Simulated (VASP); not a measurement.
# VSb (P6_3/mmc) in VASP: reference runs, part 2 of 2

VASP 6.6.1.

**3. Single point, PBE, collinear spin, ferromagnetic start (atoms moved at random, drawn with an rms of 0.05 Å)**

INCAR reads:

```
  PREC = Accurate
  ENCUT = 520
  EDIFF = 1E-7
  ISMEAR = -1
  SIGMA = 0.05
  LREAL = F
  LASPH = T
  NELM = 100
  ALGO = Normal
  ISIF = 2
  LWAVE = F
  LCHARG = F
  ISPIN = 2
  MAGMOM = 0 0 2 2
  LORBIT = 11
  LMAXMIX = 4
  GGA = PE
  NBANDS = 30
```

KPOINTS reads:

```
regular mesh
0
Gamma
  8 8 5
```

POSCAR reads:

```
VSb
1.0
    4.1400578263      0.0000000000      0.0000000000
   -2.0700289132      3.5853952507      0.0000000000
    0.0000000000      0.0000000000      5.5909190000
Sb V
2 2
Direct
    0.3399300000      0.6910650000      0.7414410000
    0.6511040000      0.3305110000      0.2480930000
    0.0193590000      0.0093030000      0.5084310000
   -0.0086760000     -0.0008420000      0.0050220000
```

Potentials or basis: VASP PAW PBE potentials, release 64 (Sb, V_sv).

Launch:

```sh
cat potpaw_PBE.64/Sb/POTCAR potpaw_PBE.64/V_sv/POTCAR > POTCAR
mpirun -np 1 vasp_std > vasp.out
```

OUTCAR:

```text
PREC = Accurate
   ENCUT = 520
   EDIFF = 1E-7
   ISMEAR = -1
   LREAL = F
   LASPH = T
   NELM = 100
   ISIF = 2
   ISPIN = 2
   LORBIT = 11
   GGA = PE

 ion  position               nearest neighbor table
   1  0.340  0.691  0.741-   3 2.63   4 2.76   3 2.76   3 2.77   4 2.78   4 2.89   2 3.59   2 3.64
                             2 3.66   2 3.70   2 3.72   2 3.76
   2  0.651  0.331  0.248-   3 2.69   4 2.73   4 2.76   4 2.76   3 2.84   3 2.87   1 3.59   1 3.64
                             1 3.66   1 3.70   1 3.72   1 3.76
   3  0.019  0.009  0.508-   1 2.63   2 2.69   1 2.76   1 2.77   4 2.78   4 2.82   2 2.84   2 2.87

   4  0.991  0.999  0.005-   2 2.73   2 2.76   1 2.76   2 2.76   3 2.78   1 2.78   3 2.82   1 2.89

  LATTYP: Found a hexagonal cell.
 ALAT       =     4.1400578263
 C/A-ratio  =     1.3504446640

  Lattice vectors:

 A1 = (   4.1400578263,   0.0000000000,   0.0000000000)
 A2 = (  -2.0700289132,   3.5853952507,   0.0000000000)
 A3 = (   0.0000000000,   0.0000000000,   5.5909190000)

[... 1792 lines left out ...]

  FORCE on cell =-STRESS in cart. coord.  units (eV):
  Direction    XX          YY          ZZ          XY          YZ          ZX
  --------------------------------------------------------------------------------------
  -------------------------------------------------------------------------------------
  Total        1.1423548     -0.4314506      0.2478390      0.1301007     -0.2021483      0.1271297
  in kB       22.0538771     -8.3294256      4.7846884      2.5116754     -3.9026008      2.4543194
  external PRESSURE =       6.1697133 kB  Pullay stress =       0.0000000 kB

 VOLUME and BASIS-vectors are now :
 -----------------------------------------------------------------------------
  energy-cutoff  :      520.00
  volume of cell :       82.99
      direct lattice vectors                 reciprocal lattice vectors
     4.140057826  0.000000000  0.000000000     0.241542520  0.139454639  0.000000000
    -2.070028913  3.585395251  0.000000000     0.000000000  0.278909278  0.000000000
     0.000000000  0.000000000  5.590919000     0.000000000  0.000000000  0.178861472

 POSITION                                       TOTAL-FORCE (eV/Angst)
 -----------------------------------------------------------------------------------
     -0.02319      2.47774      4.14534         0.366397     -0.576239      0.472040
      2.01144      1.18501      1.38707         0.546409      0.277336      0.068312
      0.06089      0.03335      2.84260        -0.953179      0.033730     -0.382940
      2.03585      3.58238      0.02808         0.040373      0.265172     -0.157412
 -----------------------------------------------------------------------------------
    total drift:                                0.000173      0.000047     -0.000290

  FREE ENERGIE OF THE ION-ELECTRON SYSTEM (eV)
  ---------------------------------------------------
  free  energy   TOTEN  =       -26.1954572465 eV

  energy  without entropy=      -26.1676008272  energy(sigma->0) =      -26.18152904

 total charge

# of ion       s       p       d       tot
------------------------------------------
    1        1.116   1.359   0.049   2.524
    2        1.116   1.353   0.048   2.517
    3        2.238   6.160   3.092  11.490
    4        2.232   6.153   3.076  11.461
--------------------------------------------------
tot          6.702  15.026   6.265  27.992

 magnetization (x)

# of ion       s       p       d       tot
------------------------------------------
    1       -0.013  -0.083   0.013  -0.083
    2       -0.013  -0.082   0.012  -0.083
    3        0.020   0.012   1.346   1.377
    4        0.019   0.011   1.372   1.402
--------------------------------------------------
tot          0.013  -0.142   2.742   2.613
```

Wall time 7.4 min (1 thread of Intel Xeon 6975P-C (Granite Rapids), shared host); peak memory 0.65 GiB.

Results:

| Item | Value |
| --- | --- |
| Free energy | -26.1955 eV |
| Pressure | 0.6 GPa |
| Largest force | 1.028 eV/Å |
| Band gap on the k mesh | none (metal or under the smearing width) |
| Net moment | 2.93 μB per cell |
| Site moments | Sb -0.08; V +1.38, +1.40 μB |
| Valence electrons inside the program's atomic spheres | Sb 2.52; V 11.49, 11.46 |

Forces on the atoms (eV/Å):
```
Sb   0.366 -0.576  0.472
Sb   0.546  0.277  0.068
V   -0.953  0.034 -0.383
V    0.040  0.265 -0.157
```

Levels at points of the mesh, in eV from the Fermi level:
Spin up:
```tsv
k point	band 16	band 17	band 18	band 19	band 20	band 21	band 22	band 23	band 24	band 25
(0.00, 0.00, 0.00)	-1.24	-0.58	-0.56	0.64	0.73	0.88	1.20	2.51	3.00	3.24
(0.50, 0.00, 0.00)	-2.09	-1.86	-0.54	-0.44	0.02	0.35	0.56	0.81	1.70	3.35
(0.00, 0.50, 0.00)	-2.13	-1.88	-0.46	-0.45	0.03	0.38	0.61	0.77	1.67	3.23
(0.50, 0.50, 0.00)	-2.00	-1.98	-0.53	-0.43	0.01	0.37	0.56	0.79	1.69	3.29
```
Spin down:
```
           k point  band 15  band 16  band 17  band 18  band 19  band 20
(0.00, 0.00, 0.00)    -0.06    -0.02     0.53     0.62     0.97     1.17
(0.50, 0.00, 0.00)    -2.05    -1.91    -1.03     0.72     1.10     1.30
(0.00, 0.50, 0.00)    -2.20    -1.90    -1.09     0.81     1.10     1.27
(0.50, 0.50, 0.00)    -2.17    -1.87    -1.07     0.74     1.11     1.28
```
